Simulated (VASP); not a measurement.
# How U changes MnAs, part 3 of 3

What does DFT+U do to MnAs? The start is a cell from a database of measured crystal structures.

VASP 6.6.1, plane waves and PAW; the level of theory is named at each step.

Still holding for the runs below: The magnetic state follows from one typed start and may not be the lowest. The k-mesh is coarse for a metal. A U on the itinerant d states of such a compound is hard to justify; it moves the bands at the Fermi level and favours large moments.

So far, largest spin moment in the PAW sphere (μB): step 2 (series over U, start order fm, U 0, PBEsol) 3.21; step 4 (series over U, start order fm, U 3, PBEsol, DFT+U) 3.89; step 6 (series over U, start order fm, U 4, PBEsol, DFT+U) 4.11; step 7 (series over U, start order AFM, U 4, PBEsol, DFT+U) 4.06; step 8 (series over U, start order fm, U 4 (run 2), PBEsol, DFT+U) 3.76.

The database entry behind the starting cell differs from later determinations by our own check (0.1 to 0.3 % short, probably kX units), so it need not match the best structure at ambient conditions.

**10. Series over U, start order fm, U 8**

This step: PBEsol, DFT+U (Mn d 8 eV), spin-polarised from a ferromagnetic start; plane waves and PAW (As, Mn_pv) (VASP 6.6.1).

The input, INCAR:

```
SYSTEM = MnAs
PREC = Accurate
ENCUT = 350
EDIFF = 1E-06
NELM = 150
ISMEAR = 0
SIGMA = 0.05
LREAL = .FALSE.
ALGO = Normal
GGA = PS
NBANDS = 27
ISPIN = 2
MAGMOM = 0 0 4 4
LDAU = .TRUE.
LDAUTYPE = 2
LDAUL = -1 2
LDAUU = 0 8
LDAUJ = 0 0
LDAUPRINT = 1
LASPH = .TRUE.
LMAXMIX = 4
LORBIT = 11
LWAVE = .FALSE.
LCHARG = .FALSE.
AMIX = 0.2
BMIX = 1E-04
AMIX_MAG = 0.8
BMIX_MAG = 1E-04
NEDOS = 1200
```

The input, POSCAR:

```
MnAs
1.0
    3.7100000000      0.0000000000      0.0000000000
   -1.8550000000      3.2129542480      0.0000000000
    0.0000000000      0.0000000000      5.6910000000
As Mn
2 2
Direct
    0.6666666667      0.3333333333      0.7500000000
    0.3333333333      0.6666666667      0.2500000000
    0.0000000000      0.0000000000      0.5000000000
    0.0000000000      0.0000000000      0.0000000000
```

The input, KPOINTS:

```
Automatic mesh
0
Gamma
5 5 3
0 0 0
```

The projector-augmented-wave data sets are As and Mn_pv (PBE family, release 64).

Command:

```console
> mpirun -np 1 vasp_std
```

The program printed:

```text
[... set-up lines as in an earlier step ...]
 entering main loop
       N       E                     dE             d eps       ncg     rms          rms(c)
DAV:   1     0.287187179694E+03    0.28719E+03   -0.16456E+04  1216   0.110E+03
DAV:   2    -0.356886601266E+01   -0.29076E+03   -0.27946E+03  1095   0.340E+02
DAV:   3    -0.194802983391E+02   -0.15911E+02   -0.15580E+02  1232   0.879E+01
DAV:   4    -0.197563794479E+02   -0.27608E+00   -0.27522E+00  1247   0.113E+01
[...]
DAV:  15    -0.229324191666E+02   -0.96565E-05   -0.33093E-06  1087   0.232E-02    0.174E-02
DAV:  16    -0.229324235380E+02   -0.43713E-05   -0.30954E-06  1021   0.153E-02    0.559E-03
DAV:  17    -0.229324239335E+02   -0.39557E-06   -0.10120E-06   899   0.894E-03
   1 F= -.22932424E+02 E0= -.22931769E+02  d E =-.130928E-02  mag=     8.1275
```

It took 14 s on 1 MPI rank of Intel Xeon 6975P-C (Granite Rapids), shared host; peak memory 0.17 GiB.

From OUTCAR (step 10):

```text
  Total        6.1480912      6.1480912      7.8943499      0.0000000      0.0000000      0.0000000
  in kB      145.2057601    145.2057601    186.4489398      0.0000000      0.0000000      0.0000000
  external PRESSURE =     158.9534867 kB  Pullay stress =       0.0000000 kB

 POSITION                                       TOTAL-FORCE (eV/Angst)
 -----------------------------------------------------------------------------------
      1.85500      1.07098      4.26825        -0.000000     -0.000000      0.000000
     -0.00000      2.14197      1.42275        -0.000000      0.000000      0.000000
      0.00000      0.00000      2.84550         0.000000      0.000000      0.000000
      0.00000      0.00000      0.00000         0.000000      0.000000      0.000000
 -----------------------------------------------------------------------------------
    total drift:                               -0.000000      0.000000     -0.000000

  FREE ENERGIE OF THE ION-ELECTRON SYSTEM (eV)
  ---------------------------------------------------
  free  energy   TOTEN  =       -22.9324239335 eV

  energy  without entropy=      -22.9311146491  energy(sigma->0) =      -22.93176929

 magnetization (x)
# of ion       s       p       d       tot
------------------------------------------
    1        0.012  -0.329   0.009  -0.309
    2        0.012  -0.329   0.009  -0.309
    3        0.046   0.028   4.346   4.420
    4        0.046   0.028   4.346   4.420
--------------------------------------------------
tot          0.116  -0.604   8.710   8.222

[... 2 parts as in an earlier step ...]

[... 1 further part left out ...]
[key lines of the parts left out:]
E-fermi :   6.8288
```

Spin moment in the PAW sphere by atom:

```
atom  spin moment in the PAW sphere (μB)
 As1                               -0.31
 As2                               -0.31
 Mn3                                4.42
 Mn4                                4.42
```

Energy at zero smearing: -22.93177 eV.

The run ends at a pressure of 15.90 GPa.

**11. Series over U, start order AFM, U 8**

This step: PBEsol, DFT+U (Mn d 8 eV), spin-polarised from an antiferromagnetic start; plane waves and PAW (As, Mn_pv) (VASP 6.6.1).

INCAR, as its differences from that of step 10:

```diff
@@ -12,3 +12,3 @@
 ISPIN = 2
-MAGMOM = 0 0 4 4
+MAGMOM = 0 0 4 -4
 LDAU = .TRUE.
```

POSCAR is that of step 10.

KPOINTS is that of step 10.

Command:

```console
> mpirun -np 1 vasp_std
```

The program printed:

```text
[... set-up lines as in an earlier step ...]
 entering main loop
       N       E                     dE             d eps       ncg     rms          rms(c)
DAV:   1     0.287551296157E+03    0.28755E+03   -0.16338E+04  1216   0.108E+03
DAV:   2    -0.317319328531E+01   -0.29072E+03   -0.28071E+03  1098   0.342E+02
DAV:   3    -0.192606224641E+02   -0.16087E+02   -0.15801E+02  1239   0.892E+01
DAV:   4    -0.195522966863E+02   -0.29167E+00   -0.29072E+00  1271   0.118E+01
[...]
DAV:  15    -0.225693847854E+02   -0.49045E-05   -0.37062E-06  1204   0.116E-02    0.171E-02
DAV:  16    -0.225693887627E+02   -0.39773E-05   -0.50664E-06  1225   0.191E-02    0.346E-03
DAV:  17    -0.225693887826E+02   -0.19879E-07   -0.20403E-07   604   0.330E-03
   1 F= -.22569389E+02 E0= -.22567829E+02  d E =-.311909E-02  mag=     0.0000
```

It took 14 s on 1 MPI rank; peak memory 0.17 GiB.

From OUTCAR (step 11):

```text
  Total        7.1513695      7.1513695      6.3348051      0.0000000      0.0000000      0.0000000
  in kB      168.9012118    168.9012118    149.6155746      0.0000000      0.0000000      0.0000000
  external PRESSURE =     162.4726661 kB  Pullay stress =       0.0000000 kB

 POSITION                                       TOTAL-FORCE (eV/Angst)
 -----------------------------------------------------------------------------------
      1.85500      1.07098      4.26825         0.000000      0.000000      0.000000
     -0.00000      2.14197      1.42275        -0.000000     -0.000000      0.000000
      0.00000      0.00000      2.84550        -0.000000      0.000000      0.000000
      0.00000      0.00000      0.00000         0.000000      0.000000      0.000000
 -----------------------------------------------------------------------------------
    total drift:                               -0.000000      0.000000     -0.000000

  FREE ENERGIE OF THE ION-ELECTRON SYSTEM (eV)
  ---------------------------------------------------
  free  energy   TOTEN  =       -22.5693887826 eV

  energy  without entropy=      -22.5662696929  energy(sigma->0) =      -22.56782924

 magnetization (x)
# of ion       s       p       d       tot
------------------------------------------
    1        0.000   0.000   0.000   0.000
    2        0.000   0.000   0.000   0.000
    3        0.043   0.058   4.377   4.478
    4       -0.043  -0.058  -4.377  -4.478
--------------------------------------------------
tot          0.000   0.000  -0.000  -0.000

[... 2 parts as in an earlier step ...]

[... 1 further part left out ...]
[key lines of the parts left out:]
E-fermi :   6.8662
```

Spin moment in the PAW sphere by atom:

```
atom  spin moment in the PAW sphere (μB)
 As1                                0.00
 As2                                0.00
 Mn3                                4.48
 Mn4                               -4.48
```

Energy at zero smearing: -22.56783 eV.

The run ends at a pressure of 16.25 GPa.

**12. Summary**

This step: DFT+U series, PBEsol; plane waves and PAW (VASP 6.6.1).

No new run; the numbers come from the runs before.

Energies at different U are not comparable. U series, by row:

```
U (eV)  J (eV)  LDAUTYPE  start  energy (eV/atom)  mean moment (μB)  gap on the mesh (eV)  pressure (GPa)
     0       0         -     fm            -7.557              3.21                     0          -8.254
     0       0         -    afm            -7.538             3.005                     0          -11.14
     3       0         2     fm            -6.671             3.891                     0            2.75
     3       0         2    afm            -6.595             3.898                     0           2.622
     4       0         2     fm             -6.44             4.107                     0            7.75
     4       0         2    afm            -6.358             4.058                     0           5.896
     4     0.9         4     fm            -6.417             3.758                     0          0.1941
     4     0.9         4    afm            -6.347             3.729                     0        -0.08169
     8       0         2     fm            -5.733              4.42                     0            15.9
     8       0         2    afm            -5.642             4.478                     0           16.25
```

**13. Results**

| Item | Value |
| --- | --- |
| U = 0 eV, J = 0 eV, fm start | mean size of the moments 3.21 μB |
| U = 0 eV, J = 0 eV, afm start | mean size of the moments 3.00 μB |
| U = 3 eV, J = 0 eV, fm start | mean size of the moments 3.89 μB |
| U = 3 eV, J = 0 eV, afm start | mean size of the moments 3.90 μB |
| U = 4 eV, J = 0 eV, fm start | mean size of the moments 4.11 μB |
| U = 4 eV, J = 0 eV, afm start | mean size of the moments 4.06 μB |
| U = 4 eV, J = 0.9 eV, fm start | mean size of the moments 3.76 μB |
| U = 4 eV, J = 0.9 eV, afm start | mean size of the moments 3.73 μB |
| U = 8 eV, J = 0 eV, fm start | mean size of the moments 4.42 μB |
| U = 8 eV, J = 0 eV, afm start | mean size of the moments 4.48 μB |

For the ferromagnetic start without J, from U = 0 to 8 eV the mean moment goes from 3.21 to 4.42 μB, the cell stays metallic, and the pressure goes from -8.3 to 15.9 GPa. A jump between neighbouring rows can also mean that the runs ended in different spin or orbital states. U acts inside the PAW spheres, so the same number means something else in a code with other projectors.

[Lines on the potential files, build, host, timing and source positions are cut from VASP's logs without a mark.]

[Logs are printed without paths, hosts, clocks, repeated set-up lines and the standing remarks that a program may print on its own settings, such as how far it seeks lower states.]

[Hosts, paths, dates, database ids (printed as entryN), source tags and the programs' standing remarks are cut or masked in the printed files.]

[Runs that stopped without an error message from VASP are left out.]

[In band tables of VASP the shares of atoms and orbitals are scaled to a sum of 1 inside the atoms' spheres.]
